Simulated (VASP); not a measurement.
# TaRu (Pm-3m) in VASP: single point with r2SCAN

Aim: the single point of TaRu with r2SCAN.

Program: VASP 6.6.1. These are calculated values, not measurements. Logs are shortened: lines on timing, memory, paths and dates and some standing lists are left out, and cuts for length are marked.

## 1. The cell of the first run

The structure is cubic, space group Pm-3m (No. 221). The conventional cell has a = 3.187 Å, b = 3.187 Å, c = 3.187 Å, α = 90.00°, β = 90.00°, γ = 90.00°. Ta (site symmetry m-3m) has 8 Ru at 2.76 Å and 6 Ta at 3.19 Å within 3.6 Å. Within 3.6 Å of Ru (site symmetry m-3m) lie 8 Ta at 2.76 Å and 6 Ru at 3.19 Å.

## 2. Single point, r2SCAN

File POSCAR:

```
TaRu
1.0
    3.1870000000      0.0000000000      0.0000000000
    0.0000000000      3.1870000000      0.0000000000
    0.0000000000      0.0000000000      3.1870000000
Ta Ru
1 1
Direct
    0.5000000000      0.5000000000      0.5000000000
    0.0000000000      0.0000000000      0.0000000000
```

File INCAR.step1:

```
PREC = Accurate
ENCUT = 620
ISMEAR = 0
SIGMA = 0.15
LREAL = False
LASPH = True
NELM = 120
NBANDS = 22
GGA = PE
ALGO = Normal
EDIFF = 1E-5
LWAVE = True
LCHARG = False
GGA_COMPAT = False
```

File INCAR.step2:

```
PREC = Accurate
ENCUT = 620
EDIFF = 1E-6
ISMEAR = 0
SIGMA = 0.15
LREAL = False
LASPH = True
NELM = 120
ALGO = Normal
ISIF = 2
LWAVE = False
LCHARG = False
METAGGA = R2SCAN
LMIXTAU = True
NBANDS = 22
ISTART = 1
GGA_COMPAT = False
```

File KPOINTS:

```
regular mesh
0
Gamma
  16 16 16
```

Potentials or basis: VASP PAW PBE potentials, release 64 (Ta_sv_GW, Ru_sv).

Command:

```console
> cat potpaw_PBE.64/Ta_sv_GW/POTCAR potpaw_PBE.64/Ru_sv/POTCAR > POTCAR
> cp INCAR.step1 INCAR
> mpirun -np 1 vasp_std > vasp.out
> cp INCAR.step2 INCAR
> mpirun -np 1 vasp_std > vasp.out
```

OUTCAR:

```text
PREC = Accurate
   ENCUT = 620
   EDIFF = 1E-6
   ISMEAR = 0
   LREAL = False
   LASPH = True
   NELM = 120
   ISIF = 2
   METAGGA = R2SCAN
   ISTART = 1

 ion  position               nearest neighbor table
   1  0.500  0.500  0.500-   2 2.76   2 2.76   2 2.76   2 2.76   2 2.76   2 2.76   2 2.76   2 2.76

   2  0.000  0.000  0.000-   1 2.76   1 2.76   1 2.76   1 2.76   1 2.76   1 2.76   1 2.76   1 2.76

  LATTYP: Found a simple cubic cell.
 ALAT       =     3.1870000000

  Lattice vectors:

 A1 = (   3.1870000000,   0.0000000000,   0.0000000000)
 A2 = (   0.0000000000,   3.1870000000,   0.0000000000)
 A3 = (   0.0000000000,   0.0000000000,   3.1870000000)

Analysis of symmetry for initial positions (statically):
=====================================================================
 Subroutine PRICEL returns:
 Original cell was already a primitive cell.

 Routine SETGRP: Setting up the symmetry group for a
 simple cubic supercell.

 Subroutine GETGRP returns: Found 48 space group operations
 (whereof 48 operations were pure point group operations)
 out of a pool of 48 trial point group operations.

The static configuration has the point symmetry O_h .

Analysis of symmetry for dynamics (positions and initial velocities):
=====================================================================
 Subroutine PRICEL returns:
 Original cell was already a primitive cell.

 Routine SETGRP: Setting up the symmetry group for a
 simple cubic supercell.

 Subroutine GETGRP returns: Found 48 space group operations
 (whereof 48 operations were pure point group operations)
 out of a pool of 48 trial point group operations.

The dynamic configuration has the point symmetry O_h .

 Subroutine INISYM returns: Found 48 space group operations
 (whereof 48 operations are pure point group operations),
 and found     1 'primitive' translations

----------------------------------------------------------------------------------------

                                     Primitive cell

  volume of cell :      32.3703

  direct lattice vectors                    reciprocal lattice vectors
     3.187000000  0.000000000  0.000000000     0.313774710  0.000000000  0.000000000
     0.000000000  3.187000000  0.000000000     0.000000000  0.313774710  0.000000000
     0.000000000  0.000000000  3.187000000     0.000000000  0.000000000  0.313774710

  length of vectors
     3.187000000  3.187000000  3.187000000     0.313774710  0.313774710  0.313774710

  position of ions in fractional coordinates (direct lattice)
     0.500000000  0.500000000  0.500000000
     0.000000000  0.000000000  0.000000000

  ion indices of the primitive-cell ions
   primitive index   ion index
                 1           1
                 2           2

----------------------------------------------------------------------------------------

 KPOINTS: regular mesh

Automatic generation of k-mesh.
 Grid dimensions read from file:
 generate k-points for:   16   16   16

 Generating k-lattice:

  Cartesian coordinates                     Fractional coordinates (reciprocal lattice)
     0.019610919  0.000000000  0.000000000     0.062500000  0.000000000  0.000000000
     0.000000000  0.019610919  0.000000000     0.000000000  0.062500000  0.000000000
     0.000000000  0.000000000  0.019610919     0.000000000  0.000000000  0.062500000

  Length of vectors
     0.019610919  0.019610919  0.019610919

  Shift w.r.t. Gamma in fractional coordinates (k-lattice)
     0.000000000  0.000000000  0.000000000

 Subroutine IBZKPT returns following result:
 ===========================================

 Found    165 irreducible k-points:

 Following reciprocal coordinates:
            Coordinates               Weight
  0.000000  0.000000  0.000000      1.000000
  0.062500  0.000000  0.000000      6.000000
  0.125000  0.000000  0.000000      6.000000
  0.187500  0.000000  0.000000      6.000000
  0.250000  0.000000  0.000000      6.000000
  0.312500  0.000000  0.000000      6.000000
[... 16 lines left out ...]
  0.437500  0.125000  0.000000     24.000000
  0.500000  0.125000  0.000000     12.000000
 [... further k-points ...]
   k-points           NKPTS =    165   k-points in BZ     NKDIM =    165   number of bands    NBANDS=     22
   number of dos      NEDOS =    301   number of ions     NIONS =      2
   total plane-waves  NPLWV =  21952
   dimension x,y,z NGX =    28 NGY =   28 NGZ =   28
   dimension x,y,z NGXF=    56 NGYF=   56 NGZF=   56
   ions per type =               1   1
   NGX,Y,Z   is equivalent  to a cutoff of  14.61, 14.61, 14.61 a.u.
   NGXF,Y,Z  is equivalent  to a cutoff of  29.21, 29.21, 29.21 a.u.
 SYSTEM =  unknown system
   PREC   = accura    normal or accurate (medium, high low for compatibility)
   ISTART =      1    job   : 0-new  1-cont  2-samecut
   ICHARG =      0    charge: 1-file 2-atom 10-const
   ISPIN  =      1    spin polarized calculation?
   LNONCOLLINEAR =      F non collinear calculations
   LSORBIT =      F    spin-orbit coupling
   LASPH  =      T    aspherical Exc in radial PAW
   ENCUT  =  620.0 eV  45.57 Ry    6.75 a.u.   6.47  6.47  6.47*2*pi/ulx,y,z
   NELM   =    120;   NELMIN=  2; NELMDL=  0     # of ELM steps
   EDIFF  = 0.1E-05   stopping-criterion for ELM
   LREAL  =      F    real-space projection
   EDIFFG = 0.1E-04   stopping-criterion for IOM
   NSW    =      0    number of steps for IOM
   IBRION =     -1    ionic relax: 0-MD 1-quasi-New 2-CG
   NFREE  =      0    steps in history (QN), initial steepest desc. (CG)
   ISIF   =      2    stress and relaxation
   ISYM   =      2    0-nonsym 1-usesym 2-fastsym
   POTIM  = 0.5000    time-step for ionic-motion
   TEBEG  =    0.0;   TEEND  =   0.0 temperature during run
   PSTRESS=    0.0 pullay stress
   NELECT =      29.0000    total number of electrons
   NUPDOWN=      -1.0000    fix difference up-down
   EMIN   =  10.00;   EMAX   =-10.00  energy-range for DOS
   EFERMI =   0.00;   METHOD = LEGACY
   ISMEAR =     0;   SIGMA  =   0.15  broadening in eV -4-tet -1-fermi 0-gaus
   EFERMI_NEDOS =   21; number of points for ismear=-14 and -15
   IALGO  =     38    algorithm
   IMIX   =      4    mixing-type and parameters
     AMIX     =   0.40;   BMIX     =  1.00
     AMIX_MAG =   1.60;   BMIX_MAG =  1.00
  volume/ion in A,a.u.               =      16.19       109.22
  Fermi-wavevector in a.u.,A,eV,Ry     =   1.578188  2.982343 33.887727  2.490678
  Thomas-Fermi vector in A             =   2.678757
   LORBIT       =      0    0 simple, 1 ext, 2 COOP (PROOUT), +10 PAW based schemes
   METAGGA = R2SCAN    functional components
   LHFCALC =     F    Hartree Fock is set to
   AEXX    =    0.0000 exact exchange contribution
   IVDW    =     0    specifies the selected vdW correction
   LEPSILON=     F    determine dielectric tensor
   LRPA    =     F    only Hartree local field effects (RPA)
 non-spin polarized calculation
 Gauss-broadening in eV      SIGMA  =   0.15
  energy-cutoff  :      620.00
  volume of cell :       32.37
 maximum number of plane-waves:      1157
 NGX is ok and might be reduce to    28
   NGX = 13   NGY = 13   NGZ = 13

 number of electron      29.0000001 magnetization

 Free energy of the ion-electron system (eV)
  ---------------------------------------------------
  ext. energy  EPLUGINS =         0.00000000
  ---------------------------------------------------
  free energy    TOTEN  =       -77.18338308 eV

  energy without entropy =      -77.14734947  energy(sigma->0) =      -77.16536628

 E-fermi :  13.0506     XC(G=0): -14.5925

 val. band max:       13.0435135398   @ k =   0.5000   0.1250   0.0625
 cond. band min:      13.0511840106   @ k =   0.5000   0.4375   0.0625
 fundamental gap:      0.0076704708
 Fermi energy:        13.0505937882

 k-point     1 :       0.0000    0.0000    0.0000
  band No.  band energies     occupation
      1     -62.4071      2.00000
      2     -57.8311      2.00000
      3     -31.6046      2.00000
      4     -31.6046      2.00000
      5     -31.6046      2.00000
      6     -23.3710      2.00000
[... 14 lines left out ...]
     21      21.2109      0.00000
     22      21.2109      0.00000

 k-point     2 :       0.0625    0.0000    0.0000
  band No.  band energies     occupation
      1     -62.4067      2.00000
      2     -57.8308      2.00000
      3     -31.6084      2.00000
      4     -31.6039      2.00000
      5     -31.6039      2.00000
      6     -23.3841      2.00000
[... 14 lines left out ...]
     21      21.6207      0.00000
     22      21.6207      0.00000

 k-point     3 :       0.1250    0.0000    0.0000
  band No.  band energies     occupation
      1     -62.4056      2.00000
      2     -57.8298      2.00000
      3     -31.6193      2.00000
      4     -31.6018      2.00000
      5     -31.6018      2.00000
      6     -23.4211      2.00000
[... 14 lines left out ...]
     21      22.6057      0.00000
     22      22.6057      0.00000

 k-point     4 :       0.1875    0.0000    0.0000
  band No.  band energies     occupation
      1     -62.4040      2.00000
      2     -57.8283      2.00000
      3     -31.6355      2.00000
      4     -31.5986      2.00000
      5     -31.5986      2.00000
      6     -23.4760      2.00000
[... 14 lines left out ...]
     21      23.8660      0.00000
     22      23.8660      0.00000

 k-point     5 :       0.2500    0.0000    0.0000
  band No.  band energies     occupation
      1     -62.4021      2.00000
      2     -57.8265      2.00000
      3     -31.6546      2.00000
      4     -31.5950      2.00000
      5     -31.5950      2.00000
      6     -23.5403      2.00000
[... 417 lines left out ...]
 k-point    22 :       0.3750    0.1250    0.0000
  band No.  band energies     occupation
      1     -62.3975      2.00000
      2     -57.8214      2.00000
      3     -31.6911      2.00000
      4     -31.6068      2.00000
      5     -31.5862      2.00000
      6     -23.6469      2.00000
[... 14 lines left out ...]
     21      25.8730      0.00000
     22      28.2349      0.00000

 k-point    23 :       0.4375    0.1250    0.0000
  band No.  band energies     occupation
      1     -62.3964      2.00000
      2     -57.8204      2.00000
      3     -31.7022      2.00000
      4     -31.6054      2.00000
      5     -31.5842      2.00000
      6     -23.6807      2.00000
[... 14 lines left out ...]
     21      26.4024      0.00000
     22      27.5975      0.00000

 k-point    24 :       0.5000    0.1250    0.0000
  band No.  band energies     occupation
      1     -62.3961      2.00000
      2     -57.8200      2.00000
      3     -31.7060      2.00000
      4     -31.6049      2.00000
      5     -31.5835      2.00000
      6     -23.6925      2.00000
[... 14 lines left out ...]
     21      26.6070      0.00000
     22      27.2280      0.00000

 [... further k-points ...]
[... 5 lines left out ...]
  --------------------------------------------------------------------------------------
  -------------------------------------------------------------------------------------
  Total       -1.6029753     -1.6029753     -1.6029753      0.0000000      0.0000000      0.0000000
  in kB      -79.3398225    -79.3398225    -79.3398225      0.0000000      0.0000000      0.0000000
  external PRESSURE =     -79.3398225 kB  Pullay stress =       0.0000000 kB

 VOLUME and BASIS-vectors are now :
 -----------------------------------------------------------------------------
  energy-cutoff  :      620.00
  volume of cell :       32.37
      direct lattice vectors                 reciprocal lattice vectors
     3.187000000  0.000000000  0.000000000     0.313774710  0.000000000  0.000000000
     0.000000000  3.187000000  0.000000000     0.000000000  0.313774710  0.000000000
     0.000000000  0.000000000  3.187000000     0.000000000  0.000000000  0.313774710

 POSITION                                       TOTAL-FORCE (eV/Angst)
 -----------------------------------------------------------------------------------
      1.59350      1.59350      1.59350         0.000000      0.000000      0.000000
      0.00000      0.00000      0.00000         0.000000      0.000000      0.000000
 -----------------------------------------------------------------------------------
    total drift:                               -0.000000      0.000000      0.000000

  FREE ENERGIE OF THE ION-ELECTRON SYSTEM (eV)
  ---------------------------------------------------
  free  energy   TOTEN  =       -77.1833830752 eV

  energy  without entropy=      -77.1473494750  energy(sigma->0) =      -77.16536628
```

It took 8.8 min on 1 thread of Intel Xeon Platinum 8259CL at 2.50GHz (Skylake/Cascade Lake), shared host; peak memory 0.3 GiB.

Results:

| Quantity | Value |
| --- | --- |
| Free energy | -77.1834 eV |
| Pressure | -7.9 GPa |
| Band gap on the k mesh | zero (an odd number of electrons rules out a gap without spin polarisation) |

Caveat: the cell stands under tension; the PAW data sets were made with another functional, which shifts forces and pressure a little; spin-orbit coupling is left out, which moves the levels of the heavy elements.
